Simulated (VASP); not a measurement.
Wanted: the native input for a VASP 6.6.1 run.

| Item | Value |
| --- | --- |
| Task | single point |
| Functional | PBE |
| Potentials or basis | VASP PAW PBE potentials, release 64 (Br, K_sv, F) |
| Cutoff | 520 eV |
| k mesh | 3 × 3 × 3 |
| Occupations | fermi-dirac, width 0.1 eV |
| Spin | no spin polarisation |
| Dipole correction | no |
| Further INCAR settings | ALGO = Fast; EDIFF = 1e-06; NBANDS = 52 |

The structure of K2Br2F7 (a cell with a defect) lies in POSCAR:

```
K2Br2F7
1.0
    0.0000000000      6.1806970000      0.0000002800
    6.1806970000      0.0000000000      0.0000002800
    3.0903487500      3.0903487500     -5.5986377200
Br K F
2 2 7
Direct
    0.4898468086      0.0452768838     -0.0077475722
    0.0070351959      0.4634149537      0.0079666044
    0.7273269223      0.7149024336      0.5382951272
    0.2632318109      0.2226805592      0.4837952144
    0.5663559473      0.0565681353      0.2223462629
    0.1070524234      1.0745486459      0.2143516675
    0.7485165615      0.4788762604      0.2764140888
    0.9360880016      0.7706912834      0.7816841698
    0.4255110501      0.9825310755      0.7776724646
    0.2697574240      0.4751606334      0.7249667529
    0.8393314467      0.2421017167      0.7260250629
```

The input as run:

INCAR

```
  ALGO = Fast
  EDIFF = 1E-6
  ENCUT = 520
  GGA = PE
  ISIF = 2
  ISMEAR = -1
  LASPH = True
  LCHARG = False
  LREAL = False
  LWAVE = False
  NBANDS = 52
  NELM = 100
  PREC = Accurate
  SIGMA = 0.1
```

KPOINTS

```
k-points
0
Gamma
  3 3 3
```

Potentials or basis: VASP PAW PBE potentials, release 64 (Br, K_sv, F).

Launch:

```sh
$ cat potpaw_PBE.64/Br/POTCAR potpaw_PBE.64/K_sv/POTCAR potpaw_PBE.64/F/POTCAR > POTCAR
$ mpirun -np 1 vasp_std > vasp.out
```

It gave:

| Quantity | Value |
| --- | --- |
| Pressure | 1.6 GPa |
| Largest force | 0.076 eV/Å |
| Band gap on the k mesh | none (metal or under the smearing width) |

Caveat: the k mesh is coarse (spacing up to 0.39 Å⁻¹), so the values aren't converged; an odd number of electrons without spin polarisation forces a metal; a magnetic or distorted state may lie lower.

It took 2.7 min on 1 thread of Intel(R) Xeon(R) 6975P-C (Granite Rapids), on a shared host, peak memory 0.42 GiB.
